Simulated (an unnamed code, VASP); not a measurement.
# K2S in two plane-wave programs, part 2 of 2

Wanted: the spread between two codes on one cell, functional and k mesh. The cell is taken from a series of VASP runs on this material, whose earlier steps may have relaxed, scaled or displaced it; both programs get it as it stands.

VASP 6.6.1 and the unnamed code.

So far. Step 4 (Comparison): The walks stopped with -0.02 GPa left in the unnamed code and 0.01 GPa in VASP; each walk ends within a tolerance, so the volume difference is uncertain by about these residues over the bulk modulus, most in soft cells.

**5. The unnamed code: relaxation of cell and atoms, PBE**

Level of this step: the unnamed code beside VASP: Kohn-Sham DFT, plane waves, PBE (unnamed code).

The relaxed volume is the usual yardstick between codes: its relative difference is about their pressure difference at one cell divided by the bulk modulus. The cell compared in this pair holds 103.96 Å³, against 98.98 Å³ for the pair before.

The cell is taken from a series of VASP runs on this material, whose earlier steps may have relaxed, scaled or displaced it; both programs get it as it stands.

input.yaml reads:

```yaml
crystal:
  lattice:
    - [0.0, 3.7320914886, 3.7320914886]
    - [3.7320914886, 0.0, 3.7320914886]
    - [3.7320914886, 3.7320914886, 0.0]
  atoms:
    - { symbol: K, position: [0.75, 0.75, 0.75] }
    - { symbol: K, position: [0.25, 0.25, 0.25] }
    - { symbol: S, position: [0.0, 0.0, 0.0] }
hamiltonian:
  xc: pbe
  pseudopotentials: { kind: paw }
kpoints:
  mp_grid: { grid: [6, 6, 6] }
scf:
  occupations: { method: gaussian, width: 0.03 }
relax:
  f_tol: 0.01
  max_steps: 60
  cell: { stress_tol: 0.05 }
output:
  forces: true
  stress: true
  write_density: true
  write_potential: true
  elf: true
  volumetric_format: npy
```

Launch:

```
dft run input.yaml --threads 4 --pin off --max-ram 9216MiB --backend cpu --events-out ev --progress --plain --runs-dir out
```

Numbers of over 12 decimals in the logs are rounded to 6 here.

The program printed:

```text
[...]
Crystal: 3 atoms, lattice volume = 103.965 Å³
Basis set: ecut = 420 eV, 2085 PW (Γ), exchange–correlation on 72×72×72 points (8 copies of the dense FFT grid, shifted against one another)
Bands: 16, of which v1, the nominal top of the filled ones, is band 12 counted from 1 (11 counted from 0)
Symmetry: 48 space group operations
[...]
k-points: 16 of 216
[...]
--- Relaxed structure (1 steps of the walk, 1 accepted, 1 SCFs on fresh bases) ---
[...]
cell:  # Å, volume = 103.9649 Å³
    - [0.0, 3.7320914886, 3.7320914886]
    - [3.7320914886, 0.0, 3.7320914886]
    - [3.7320914886, 3.7320914886, 0.0]
  atoms:
    - { symbol: K, position: [0.75, 0.75, 0.75] }
    - { symbol: K, position: [0.250000, 0.250000, 0.250000] }
    - { symbol: S, position: [0.0, 0.0, 0.0] }
[key lines of the parts left out:]
SCF converged after 4 iterations
Free energy (F): -3980.859467 eV
Fermi energy:    3.627004 eV
P = ⅓ Tr σ = -0.0097 GPa (-0.097 kbar)
```

Run time: 1.9 s. Hardware: 4 threads of Arm Neoverse N1, shared host; peak memory 0.36 GiB.

**6. VASP: relaxation of cell and atoms, PBE**

The same cell, functional, mesh and smearing now go to VASP, with its own data sets and cutoff.

INCAR reads:

```
SYSTEM = K2S
PREC = Accurate
ENCUT = 450
EDIFF = 1E-06
NELM = 100
ISMEAR = 0
SIGMA = 0.03
LREAL = .FALSE.
ALGO = Normal
GGA = PE
NBANDS = 18
LORBIT = 11
LWAVE = .FALSE.
LCHARG = .FALSE.
KPAR = 4
IBRION = 2
NSW = 50
ISIF = 3
EDIFFG = -0.006
```

POSCAR reads:

```
K2S
1.0
    0.0000000000      3.7320914886      3.7320914886
    3.7320914886      0.0000000000      3.7320914886
    3.7320914886      3.7320914886      0.0000000000
K S
2 1
Direct
    0.7500000000      0.7500000000      0.7500000000
    0.2500000000      0.2500000000      0.2500000000
    0.0000000000      0.0000000000      0.0000000000
```

KPOINTS reads:

```
Automatic mesh
0
Gamma
6 6 6
0 0 0
```

The projector-augmented-wave data sets are K_sv and S (PBE family, release 64).

Launch:

```
mpirun -np 4 vasp_std
```

The program printed:

```text
[banner, memory and clock lines left out]
running    4 mpi-ranks, on    1 nodes
[...]
LDA part: xc-table for (Slater+PW92), standard interpolation
 POSCAR, INCAR and KPOINTS ok, starting setup
[...]
entering main loop
       N       E                     dE             d eps       ncg     rms          rms(c)
DAV:   1     0.141014196192E+03    0.14101E+03   -0.10107E+04   576   0.102E+03
DAV:   2     0.790045220286E+00   -0.14022E+03   -0.13661E+03   628   0.294E+02
DAV:   3    -0.106164589308E+02   -0.11407E+02   -0.11367E+02  1058   0.653E+01
DAV:   4    -0.108615999408E+02   -0.24514E+00   -0.24503E+00   808   0.897E+00
[...]
DAV:  13    -0.942059612349E+01    0.49087E-04   -0.48980E-04   798   0.641E-02    0.734E-03
DAV:  14    -0.942059733930E+01   -0.12158E-05   -0.63502E-06   628   0.149E-02    0.698E-03
DAV:  15    -0.942059736350E+01   -0.24202E-07   -0.93523E-07   568   0.423E-03
   1 F= -.94205974E+01 E0= -.94205974E+01  d E =-.942060E+01
[...]
N       E                     dE             d eps       ncg     rms          rms(c)
DAV:   1    -0.942072788564E+01   -0.13055E-03   -0.29546E-03   754   0.476E-01    0.790E-02
DAV:   2    -0.942063697795E+01    0.90908E-04   -0.29382E-04   872   0.133E-01    0.308E-02
DAV:   3    -0.942061070212E+01    0.26276E-04   -0.77596E-05  1010   0.635E-02    0.247E-02
DAV:   4    -0.942060952090E+01    0.11812E-05   -0.32541E-06   658   0.830E-03    0.118E-02
DAV:   5    -0.942060790434E+01    0.16166E-05   -0.73896E-06   960   0.122E-02    0.305E-03
DAV:   6    -0.942060773947E+01    0.16486E-06   -0.10034E-07   354   0.279E-03
   2 F= -.94206077E+01 E0= -.94206077E+01  d E =-.103760E-04
 trial-energy change:   -0.000010  1 .order   -0.000010   -0.000017   -0.000003
 step:   1.2065(harm=  1.2065)  dis= 0.00000  next Energy=    -9.420608 (dE=-0.104E-04)
 reached required accuracy - stopping structural energy minimisation
```

Hardware: 4 MPI ranks of AMD EPYC 7R43 (Zen 3), shared host.

Parts of OUTCAR (step 6):

```text
  Total        0.0032370      0.0032370      0.0032370      0.0000000      0.0000000     -0.0000000
  in kB        0.0498394      0.0498394      0.0498394      0.0000000      0.0000000     -0.0000000
  external PRESSURE =       0.0498394 kB  Pullay stress =       0.0000000 kB

 POSITION                                       TOTAL-FORCE (eV/Angst)
 -----------------------------------------------------------------------------------
      5.59984      5.59984      5.59984         0.000000      0.000000      0.000000
      1.86661      1.86661      1.86661        -0.000000     -0.000000     -0.000000
      7.46645      3.73323      3.73323         0.000000      0.000000      0.000000
 -----------------------------------------------------------------------------------
    total drift:                                0.000000     -0.000000      0.000000

  FREE ENERGIE OF THE ION-ELECTRON SYSTEM (eV)
  ---------------------------------------------------
  free  energy   TOTEN  =        -9.4206077395 eV

  energy  without entropy=       -9.4206077395  energy(sigma->0) =       -9.42060774

[... 2 parts as in an earlier step ...]

[... 2 further parts left out ...]
[key lines of the parts left out:]
E-fermi :  -0.2751
```

**7. Side by side**

Both answers:

```csv
quantity,unnamed code,VASP,difference
volume (Å³),103.96,104.06,-0.09 %
"edge a after relaxation, in the typed setting (Å)",5.278,5.280,-0.03 %
```

The walks stopped with -0.01 GPa left in the unnamed code and 0.00 GPa in VASP; each walk ends within a tolerance, so the volume difference is uncertain by about these residues over the bulk modulus, most in soft cells.

**8. Outcome**

```
difference in volume (relaxation of cell and atoms, PBEsol) : -0.14 %
difference in volume (relaxation of cell and atoms, PBE)    : -0.091 %
```

The difference in volume is -0.14 % (relaxation of cell and atoms, PBEsol), within the 1.2 % picked in this series as the mark of a large difference, as far as the stopping tolerances let one tell. How closely two codes agree says nothing of how well the functional describes the real material.

[Lines on the potential files, build, host, timing and source positions are cut from VASP's logs without a mark.]

[Logs are printed without paths, hosts, clocks, repeated set-up lines and the standing remarks that a program may print on its own settings, such as how far it seeks lower states.]

[Hosts, paths, dates, database ids (printed as entryN), source tags and the programs' standing remarks are cut or masked in the printed files.]
